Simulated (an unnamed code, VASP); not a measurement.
## AlCo: VASP beside the unnamed code

Wanted: the spread between two codes on one cell, functional and k mesh. The cell is taken from a series of runs on this material, whose earlier steps may have relaxed, scaled, displaced or heated it; both programs get it as it stands.

Method: plane waves, with VASP 6.6.1 beside it; LDA, in the unnamed code.

**1. The starting structure**

Symmetry: R-3m, No. 166, trigonal system. The conventional cell has a = 3.871 Å, b = 3.871 Å, c = 4.891 Å, α = 90.00°, β = 90.00°, γ = 120.00°. Nearest to Al lie 8 Co at 2.38 to 2.45 Å. Co has 8 Al at 2.38 to 2.45 Å nearest. Farther neighbours are not listed.

**2. VASP: zone-centre phonons, LDA**

Second derivatives magnify differences that forces hide, and they need a tight electronic threshold.

Lines of VASP's logs that name or quote its potential files are left out.

The input, INCAR:

```
SYSTEM = AlCo
PREC = Accurate
ENCUT = 600
EDIFF = 1E-08
NELM = 120
ISMEAR = 1
SIGMA = 0.2
LREAL = .FALSE.
ALGO = Normal
GGA = PW92
NBANDS = 12
LASPH = .TRUE.
LORBIT = 11
LWAVE = .FALSE.
LCHARG = .FALSE.
ISIF = 2
IBRION = 8
GGA_COMPAT = .FALSE.
KPAR = 2
```

The input, POSCAR:

```
AlCo
1.0
    2.7662642161      0.0287967064      0.0287967064
    0.0287967064      2.7662642161      0.0287967064
    0.0287967064      0.0287967064      2.7662642161
Al Co
1 1
Direct
    0.0000000000      0.0000000000      0.0000000000
    0.5000000000      0.5000000000      0.5000000000
```

The input, KPOINTS:

```
Automatic mesh
0
Gamma
16 16 16
0 0 0
```

PAW data sets: Al and Co (LDA family, release 64).

Started as:

```sh
> mpirun -np 2 vasp_std
```

Numbers of over 12 decimals in the logs are rounded to 6 here.

Log:

```text
[banner, memory and clock lines left out]
running    2 mpi-ranks, on    1 nodes
 distrk:  each k-point on    1 cores,    2 groups
 distr:  one band on    1 cores,    1 groups

 POSCAR found type information on POSCAR AlCo
 POSCAR found :  2 types and       2 ions
|                                                                             |
|               ----> ADVICE to this user running VASP <----                  |
|                                                                             |
|     You enforced a specific xc type in the INCAR file but a different       |
|     [... a line on the potential file left out ...]
|     I HOPE YOU KNOW WHAT YOU ARE DOING!                                     |
|                                                                             |

 LDA part: xc-table for (Slater(with rela. corr.)+PW92), standard interpolation
 POSCAR, INCAR and KPOINTS ok, starting setup
 FFT: planning ... GRIDC
 FFT: planning ... GRID_SOFT
 FFT: planning ... GRID
 WAVECAR not read
 entering main loop
       N       E                     dE             d eps       ncg     rms          rms(c)
DAV:   1     0.398524441061E+02    0.39852E+02   -0.59687E+03 10128   0.122E+03
DAV:   2    -0.135176827750E+02   -0.53370E+02   -0.49219E+02 10240   0.196E+02
DAV:   3    -0.153010170446E+02   -0.17833E+01   -0.17668E+01 12048   0.422E+01
DAV:   4    -0.153265602883E+02   -0.25543E-01   -0.25535E-01 11224   0.452E+00
DAV:   5    -0.153273191045E+02   -0.75882E-03   -0.75879E-03 12176   0.867E-01    0.130E+01
DAV:   6    -0.173001876923E+02   -0.19729E+01   -0.52784E+01 11196   0.104E+02    0.156E+01
DAV:   7    -0.137329520791E+02    0.35672E+01   -0.24759E+01 11236   0.663E+01    0.207E+00
DAV:   8    -0.136876679139E+02    0.45284E-01   -0.18152E-01 10976   0.357E+00    0.111E+00
DAV:   9    -0.136733025399E+02    0.14365E-01   -0.20816E-02 14056   0.187E+00    0.281E-01
DAV:  10    -0.136728614960E+02    0.44104E-03   -0.34991E-04 11384   0.159E-01    0.140E-01
DAV:  11    -0.136728449964E+02    0.16500E-04   -0.14902E-05 12548   0.318E-02    0.988E-03
DAV:  12    -0.136728442544E+02    0.74198E-06   -0.13009E-06 13044   0.125E-02    0.702E-03
DAV:  13    -0.136728442176E+02    0.36835E-07   -0.14363E-07 11424   0.326E-03    0.949E-04
DAV:  14    -0.136728442142E+02    0.34128E-08   -0.55082E-09  6792   0.720E-04
   1 F= -.13672844E+02 E0= -.13673525E+02  d E =0.204131E-02
 Linear response reoptimize wavefunctions to high precision
DAV:   1    -0.136728442140E+02    0.16155E-09   -0.11604E-09  8648   0.333E-04
DAV:   2    -0.136728442140E+02   -0.12619E-10   -0.10841E-10  5836   0.107E-04
 Linear response DOF=           2
 Linear response progress:
  Degree of freedom:   1/  2
       N       E                     dE             d eps       ncg     rms          rms(c)
RMM:   1    -0.619244279506E-02   -0.61924E-02    0.73054E-04 58486   0.663E-01
RMM:   2    -0.584051494010E-02    0.35193E-03   -0.65735E-05 38655   0.236E-01    0.634E-02
RMM:   3    -0.581741675058E-02    0.23098E-04   -0.12333E-04 42861   0.890E-02    0.309E-02
RMM:   4    -0.589211151812E-02   -0.74695E-04   -0.49324E-05 42567   0.530E-02    0.588E-03
RMM:   5    -0.589828345262E-02   -0.61719E-05   -0.38439E-06 44195   0.133E-02    0.221E-03
RMM:   6    -0.589945456450E-02   -0.11711E-05   -0.17018E-07 44667   0.314E-03    0.821E-04
RMM:   7    -0.589954129398E-02   -0.86729E-07   -0.12823E-08 41922   0.145E-03    0.601E-04
RMM:   8    -0.589967181418E-02   -0.13052E-06   -0.49966E-09 47997   0.470E-04    0.287E-04
RMM:   9    -0.589977900036E-02   -0.10719E-06   -0.84905E-10 47546   0.136E-04    0.398E-05
RMM:  10    -0.589977503543E-02    0.39649E-08    0.20915E-10 48751   0.414E-05    0.208E-05
 first order change of Fermi-energy  -0.76144E-04
 force on displaced ion       1 direction 1 :  -9.171   0.748   0.748
 Linear response progress:
  Degree of freedom:   2/  2
       N       E                     dE             d eps       ncg     rms          rms(c)
RMM:   1    -0.169673841578E+00   -0.16967E+00   -0.10419E-01 39135   0.264E+00
RMM:   2    -0.169428051207E+00    0.24579E-03   -0.29139E-03 39727   0.572E-01    0.167E-01
RMM:   3    -0.169365255218E+00    0.62796E-04   -0.20668E-04 41771   0.119E-01    0.997E-02
RMM:   4    -0.169733185642E+00   -0.36793E-03   -0.20183E-04 44682   0.106E-01    0.696E-03
RMM:   5    -0.169706134727E+00    0.27051E-04   -0.56308E-06 46256   0.237E-02    0.473E-03
RMM:   6    -0.169694863285E+00    0.11271E-04   -0.37229E-07 41889   0.706E-03    0.345E-03
RMM:   7    -0.169677003010E+00    0.17860E-04   -0.96759E-08 39927   0.440E-03    0.323E-04
RMM:   8    -0.169673557350E+00    0.34457E-05   -0.21507E-08 48621   0.116E-03    0.792E-05
RMM:   9    -0.169673343356E+00    0.21399E-06   -0.20658E-09 49170   0.310E-04    0.297E-05
RMM:  10    -0.169673439037E+00   -0.95681E-07   -0.92661E-10 50222   0.903E-05    0.167E-05
RMM:  11    -0.169673450726E+00   -0.11689E-07   -0.69386E-10 49154   0.431E-05    0.211E-06
RMM:  12    -0.169673450050E+00    0.67601E-09   -0.69343E-10 50691   0.243E-05    0.804E-07
 first order change of Fermi-energy  -0.91774E-03
 force on displaced ion       2 direction 1 :  -9.172   0.748   0.748
 Linear response finished
```

OUTCAR, selected parts (step 2):

```text
ion  position               nearest neighbor table
   1  0.000  0.000  0.000-   2 2.38   2 2.38   2 2.38   2 2.38   2 2.38   2 2.38   2 2.45   2 2.45

  LATTYP: Found a trigonal (rhomboedric) cell.
 ALAT       =     2.7665639725
 COS(alpha) =     0.0209237572

 Subroutine GETGRP returns: Found 12 space group operations
 (whereof 12 operations were pure point group operations)

The static configuration has the point symmetry D_3d.

 Found    417 irreducible k-points:

   k-points           NKPTS =    417   k-points in BZ     NKDIM =    417   number of bands    NBANDS=     12

   dimension x,y,z NGX =    24 NGY =   24 NGZ =   24
   dimension x,y,z NGXF=    48 NGYF=   48 NGZF=   48

   ENCUT  =  600.0 eV  44.10 Ry    6.64 a.u.   5.53  5.53  5.53*2*pi/ulx,y,z

   NELECT =      12.0000    total number of electrons

 k-points in reciprocal lattice and weights: Automatic mesh
   0.00000000  0.00000000  0.00000000       0.000
   0.06250000 -0.00000000 -0.00000000       0.001
   0.12500000 -0.00000000 -0.00000000       0.001
   0.18750000 -0.00000000  0.00000000       0.001
   0.25000000 -0.00000000 -0.00000000       0.001
   0.31250000 -0.00000000 -0.00000000       0.001
   0.37500000 -0.00000000  0.00000000       0.001
   0.43750000  0.00000000  0.00000000       0.001
   0.50000000 -0.00000000 -0.00000000       0.001
[...]
-0.43750000  0.50000000  0.43750000       0.001
   0.50000000  0.50000000  0.50000000       0.000

 average (electrostatic) potential at core
       1 -66.1699       2 -76.5936

  Total        0.9174379      0.9174379      0.9174379     -0.4446794     -0.4446794     -0.4446794
  in kB       69.4618766     69.4618766     69.4618766    -33.6679612    -33.6679612    -33.6679612
  external PRESSURE =      69.4618766 kB  Pullay stress =       0.0000000 kB

  energy-cutoff  :      600.00
  volume of cell :       21.16
      direct lattice vectors                 reciprocal lattice vectors
     2.766264216  0.028796706  0.028796706     0.361575927 -0.003725212 -0.003725212
     0.028796706  2.766264216  0.028796706    -0.003725212  0.361575927 -0.003725212
     0.028796706  0.028796706  2.766264216    -0.003725212 -0.003725212  0.361575927

 POSITION                                       TOTAL-FORCE (eV/Angst)
 -----------------------------------------------------------------------------------
      0.00000      0.00000      0.00000        -0.000000     -0.000000      0.000000
      1.41193      1.41193      1.41193         0.000000      0.000000      0.000000
 -----------------------------------------------------------------------------------
    total drift:                                0.000000     -0.000000     -0.000000

 Eigenvectors and eigenvalues of the dynamical matrix
 ----------------------------------------------------

   1 f  =   11.445047 THz    71.911352 2PiTHz  381.765679 cm-1    47.332890 meV
             X         Y         Z           dx          dy          dz
      0.000000  0.000000  0.000000    -0.585633    0.585633    0.000000
      1.411929  1.411929  1.411929     0.396275   -0.396275   -0.000000

   2 f  =   11.445047 THz    71.911352 2PiTHz  381.765679 cm-1    47.332890 meV
             X         Y         Z           dx          dy          dz
      0.000000  0.000000  0.000000    -0.338116   -0.338116    0.676231
      1.411929  1.411929  1.411929     0.228789    0.228789   -0.457579

   3 f  =   10.067981 THz    63.258987 2PiTHz  335.831681 cm-1    41.637803 meV
             X         Y         Z           dx          dy          dz
      0.000000  0.000000  0.000000    -0.478168   -0.478168   -0.478168
      1.411929  1.411929  1.411929     0.323556    0.323556    0.323556

   4 f/i=    0.000204 THz     0.001281 2PiTHz    0.006798 cm-1     0.000843 meV
             X         Y         Z           dx          dy          dz
      0.000000  0.000000  0.000000     0.323556    0.323556    0.323556
      1.411929  1.411929  1.411929     0.478169    0.478168    0.478168

   5 f/i=    0.000255 THz     0.001603 2PiTHz    0.008509 cm-1     0.001055 meV
             X         Y         Z           dx          dy          dz
      0.000000  0.000000  0.000000    -0.315287    0.444836   -0.129549
      1.411929  1.411929  1.411929    -0.465945    0.657399   -0.191454

   6 f/i=    0.000255 THz     0.001603 2PiTHz    0.008509 cm-1     0.001055 meV
             X         Y         Z           dx          dy          dz
      0.000000  0.000000  0.000000    -0.331621   -0.107235    0.438857
      1.411929  1.411929  1.411929    -0.490085   -0.158477    0.648563

 ELASTIC MODULI CONTR FROM IONIC RELAXATION (kBar)
 Direction    XX          YY          ZZ          XY          YZ          ZX
 --------------------------------------------------------------------------------
 XX           0.0000      0.0000      0.0000      0.0000      0.0000      0.0000
 YY           0.0000      0.0000      0.0000      0.0000      0.0000      0.0000
 ZZ           0.0000      0.0000      0.0000      0.0000      0.0000      0.0000
 XY           0.0000      0.0000      0.0000      0.0000      0.0000      0.0000
 YZ           0.0000      0.0000      0.0000      0.0000      0.0000      0.0000
 ZX           0.0000      0.0000      0.0000      0.0000      0.0000      0.0000
 --------------------------------------------------------------------------------
```

This run has no spin polarisation, so a moment on Co, if there is one, isn't seen.

**3. The unnamed code: zone-centre phonons, LDA**

The unnamed code runs on its PAW soft_1 files.

The same cell, functional (in two slightly different forms), mesh and smearing now go to the unnamed code, which takes its cutoff from its data sets.

The input, input.yaml:

```yaml
crystal:
  lattice:
    - [2.7662642161, 0.0287967064, 0.0287967064]
    - [0.0287967064, 2.7662642161, 0.0287967064]
    - [0.0287967064, 0.0287967064, 2.7662642161]
  atoms:
    - { symbol: Al, position: [0.0, 0.0, 0.0] }
    - { symbol: Co, position: [0.5, 0.5, 0.5] }
kpoints:
  mp_grid: { grid: [16, 16, 16] }
hamiltonian:
  xc: lda
  pseudopotentials: { kind: paw, paw: { folder: soft_1 }, xc_functional: pbe }
scf:
  occupations: { method: methfessel_paxton, width: 0.2 }
output:
  eigenvalues: true
phonons:
  method: dfpt
```

Started as:

```sh
> dft run input.yaml --threads 4 --pin off --max-ram 10240MiB --backend cpu --events-out ev --progress --plain --runs-dir out
```

Log:

```text
Engine: dft, x86_64-unknown-linux-gnu
Pseudopotentials: kind: paw
Pseudopotential: Al, paw, valence charge 3, recommended cutoff 420 eV (normal), soft_1/Al.paw
Pseudopotential: Co, paw, valence charge 17, recommended cutoff 420 eV (normal), soft_1/Co.paw
Functional definition: SPW92
  exchange = slater_x
  correlation = pw_c
Crystal: 2 atoms, lattice volume = 21.161 Å³
Basis set: ecut = 420 eV, 431 PW (Γ), exchange–correlation on 40×40×40 points (8 copies of the dense FFT grid, shifted against one another)
Bands: 14, of which v1, the nominal top of the filled ones, is band 10 counted from 1 (9 counted from 0)
Symmetry: 12 space group operations
k-points: 1098 of 4096 (irreducible under 2 space group operations, time reversal used)
Non-local potential: Al, projectors of the file, l = 0: 2, l = 1: 2, l = 2: 1
Non-local potential: Co, projectors of the file, l = 0: 3, l = 1: 2, l = 2: 3, l = 3: 1
PAW form: soft (Blöchl's): semilocal exchange-correlation on the pseudo side does not see the compensation charge
PAW frozen core: Al, regenerated for the run's functional, and the local potential with it (the file was generated under x = pbe(κ = 0.804, μ = 0.219515), c = pbe(β = 0.066725))
PAW frozen core: Co, regenerated for the run's functional, and the local potential with it (the file was generated under x = pbe(κ = 0.804, μ = 0.219515), c = pbe(β = 0.066725))
PAW one-centre angular grid: Al, 110 points (default); XC on 64 Gauss nodes
PAW one-centre angular grid: Co, 590 points (default); XC on 64 Gauss nodes
Initial density: superposition of atomic densities (chi_scale 0.1, normalization cell, long waves kept (reshape's long-wave potential 0.00 eV rms))
Initial wavefunctions: pseudopotential atomic-orbital guess
Functional: x = slater, c = lda
SCF iter   1: F=—  HF=-5577.212175 eV  |F-HF|=—  |Δ(HF+E_count)|=         —  Δρ=6.56e-2  dr2=7.93e-1  ethr=3.10e-3  ⟨swp⟩=4.1  Hψ=70068  notcnv=0
preconditioner: auto → none  [metal: Δε(μ)=0.010 eV  Ē_g=9.138 eV  σ=0.200 eV  W_gap=0.04  n_scr=6 (ndim 8)  ℏωp=28.0 eV  f_vac=0.000  D(μ)=0.80/eV (n_scr^D=6)  sad-step TF]
SCF iter   2: F=—  HF=-5577.170963 eV  |F-HF|=—  |Δ(HF+E_count)|=   4.12e-2  S|Δr|=    0.00e0  Δρ=7.52e-2  dr2=1.05e0  ethr=3.10e-3  ⟨swp⟩=1.0  Hψ=24188  notcnv=0
SCF iter   3: F=—  HF=-5576.982047 eV  |F-HF|=—  |Δ(HF+E_count)|=   1.89e-1  S|Δr|=    0.00e0  Δρ=1.49e-2  dr2=3.73e-2  ethr=3.10e-3  ⟨swp⟩=2.1  Hψ=20579  notcnv=0
SCF iter   4: F=—  HF=-5576.974380 eV  |F-HF|=—  |Δ(HF+E_count)|=   7.67e-3  S|Δr|=    0.00e0  Δρ=6.22e-4  dr2=5.18e-5  ethr=1.87e-4  ⟨swp⟩=1.1  Hψ=23521  notcnv=0  defer=14
SCF iter   5: F=—  HF=-5576.974407 eV  |F-HF|=—  |Δ(HF+E_count)|=   2.64e-5  S|Δr|=    0.00e0  Δρ=2.01e-4  dr2=4.90e-6  ethr=2.59e-7  ⟨swp⟩=2.2  Hψ=22285  notcnv=0  defer=14
SCF iter   6: F=—  HF=-5576.974401 eV  |F-HF|=—  |Δ(HF+E_count)|=   5.36e-6  S|Δr|=    0.00e0  Δρ=1.02e-5  dr2=7.20e-9  ethr=2.45e-8  ⟨swp⟩=2.5  Hψ=22796  notcnv=0  defer=14
SCF iter   7: F=—  HF=-5576.974402 eV  |F-HF|=—  |Δ(HF+E_count)|=   2.00e-7  S|Δr|=    0.00e0  Δρ=2.42e-6  dr2=6.61e-10  ethr=3.60e-11  ⟨swp⟩=2.2  Hψ=26549  notcnv=0  defer=14
SCF iter   8: F=—  HF=-5576.974402 eV  |F-HF|=—  |Δ(HF+E_count)|=  2.44e-10  S|Δr|=    0.00e0  Δρ=2.75e-7  dr2=7.21e-12  ethr=1.00e-12  ⟨swp⟩=4.2  Hψ=75551  notcnv=0
SCF iter   9: F=-5576.974402 eV  HF=-5576.974402 eV  |F-HF|=9.09e-13  |Δ(HF+E_count)|=  6.37e-12  S|Δr|=    0.00e0  Δρ=2.16e-8  dr2=4.60e-14  ethr=1.00e-12  ⟨swp⟩=4.9  Hψ=59414  notcnv=0
SCF 1 converged in 9 iterations: F = -5576.974402 eV  dr2 = 4.60e-14
  greatest PAW one-centre occupation: 1.002 electrons in one spin orbital (limit 2), on the Co atom at site 1 (counted from 0), in its partial waves of l = 1
DFPT response loops at Γ: preconditioner auto → Kerker (q_TF=auto, 2.703 Å⁻¹) (partly filled bands, converged f_vac=0.000); β = 1.00, the filter's whole step (`scf.mixing.beta` (0.50) is not read by the response loops under this deck's `scf.mixing.preconditioner`; to damp them name `kerker` or `kerker_dos`, under which they read `scf.mixing.beta`, and type it under 1.00, their step now; both keys bind the ground state too); Broyden in place of MSR1
SCF converged after 9 iterations
Stability not checked: this state was not tested for a lower state beside it, because cold or Methfessel-Paxton smearing, or corrected tetrahedra, fill the levels in a way that the test cannot read (fill_not_monotonic; see scf.lower_state_search)
Free energy (F): -5576.974402 eV
Harris-Foulkes:  -5576.974402 eV  (|F-HF|=9.09e-13)
Internal energy: -5576.976489 eV  (E = F + TS)
E sigma→0 (E₀):  -5576.974923 eV
Entropy (-TS):   0.002087 eV (1.043 meV/atom)
Fermi energy:    15.752824 eV
Step filling:    the computed levels leave a gap of 0.0012 eV = 0.0 smearing widths at the electron count; against every level under it full and every level over it empty, smearing changes F+E_penalty+E_count by +0.614 meV and its σ→0 estimate by +0.093 meV
--- Per-component energies (eV) ---
  E_band       = -259.195433
  E_kinetic    = 326.100732
  E_local      = -3386.545037  (includes V_loc(G=0)·N_el)
  E_nonlocal   = 454.243987
  E_hartree    = 1534.848730
  E_xc         = -133.049882
  E_vxc        = -153.033951  (∫ρ·V_xc dr)
  E_paw        = -1959.265556  (= ΣΔE_a)
  E_vpaw       = -569.658598  (= ΣTr[D̂ρ^β])
  E_aug_tail   = -0.000025  (compensation charges beyond the density's cutoff)
  E_ewald      = -2413.783404
  E_core_change = 0.473968  (= ΣΔE_core)
  E_smearing   = 0.002087  (= −TS)
  E_closure    = -0.000000  (closes the sum)
  Σ components = -5576.974402   (vs F -5576.974402, Δ=0.00e0)
--- Band table (eV; the first three rows and the last of 1098) ---
  k-point 0: bands = [... 6 lower, 12.3097, 14.7824, 14.7824, 14.8833, 22.0837, 22.0837, 22.2502, 24.8953]
  k-point 1: bands = [... 6 lower, 12.3329, 14.7358, 14.7649, 14.8609, 21.3512, 22.1948, 22.3087, 24.8774]
  k-point 2: bands = [... 6 lower, 12.3999, 14.6082, 14.6687, 14.8483, 19.9719, 22.5160, 22.6199, 24.8247]
  k-point 1097: bands = [... 6 lower, 11.4193, 15.4820, 15.4820, 17.7616, 18.2993, 18.2993, 20.6644, 21.3738]
--- Phonons (Γ-DFPT): 2 representative perturbations + reference, on 1098 of 4096 k-points (Σ response iterations 6) ---
  k mesh reduced under 2 symmetry operations, with k and −k counted as one. Each operation leaves every solved perturbation unchanged. A smaller set is not used because it would not reduce the number of displacements times k-points to solve
  ASR residual: 1.614e-5 → 0.000e0 eV/Å²; symmetrization residual: 9.330e-7 eV/Å²
  ASR residual per site (eV/Å²): 1.76e-6 1.61e-5
  Γ frequencies (cm⁻¹): 0.00 0.00 0.00 334.09 379.83 379.83
  non-analytic LO–TO correction: not included (Born effective charges unavailable; polar crystals: no LO–TO splitting at Γ)
```

Elapsed: 61 s, on 4 threads of AMD EPYC (Zen 3), shared host; peak memory 1.3 GiB.

**4. Differences**

Known differences besides the potentials themselves: the data sets hold 20 valence electrons in the unnamed code (on its PAW soft_1 files) and 12 in VASP; the cutoff is 420 eV in the unnamed code and 600 eV in VASP; VASP's log shows a relativistic correction to its local exchange, the unnamed code's none. Total energies have different zeros and are not compared.

The two programs side by side:

```csv
quantity,unnamed code,VASP,difference
optical mode 1 (cm⁻¹),334.1,335.8,-0.52 %
optical mode 2 to 3 (cm⁻¹),379.8,381.8,-0.51 %
```

Modes are paired by rising frequency, not by their patterns, so a pair may set unlike modes beside each other; they are those without the splitting of longitudinal modes.

**5. Summary of results**

```json
{
 "r.m.s. difference of the optical zone-centre modes, each program's sorted by frequency (zone-centre phonons, LDA)": "1.9 cm⁻¹",
 "difference in optical mode 1 (zone-centre phonons, LDA)": "-0.5 %"
}
```

**Reading.** The r.m.s. difference of the optical zone-centre modes, each program's sorted by frequency is 1.9 cm⁻¹ (zone-centre phonons, LDA). The data sets hold unlike numbers of valence electrons (20 in the unnamed code and 12 in VASP), so part of the differences may come from the potentials. Among the rows given in per cent, the largest difference of the zone-centre phonons, LDA pair is in optical mode 1, -0.5 %. How closely two codes agree says nothing of how well the functional describes the real material.

[Lines on the potential files, build, host, timing and source positions are cut from VASP's logs without a mark.]

[Logs are printed without paths, hosts, clocks, repeated set-up lines and the standing remarks that a program may print on its own settings, such as how far it seeks lower states.]

[Hosts, paths, dates, database ids (printed as entryN), source tags and the programs' standing remarks are cut or masked in the printed files.]

[VASP runs that did not converge can be left out without a line of their own.]
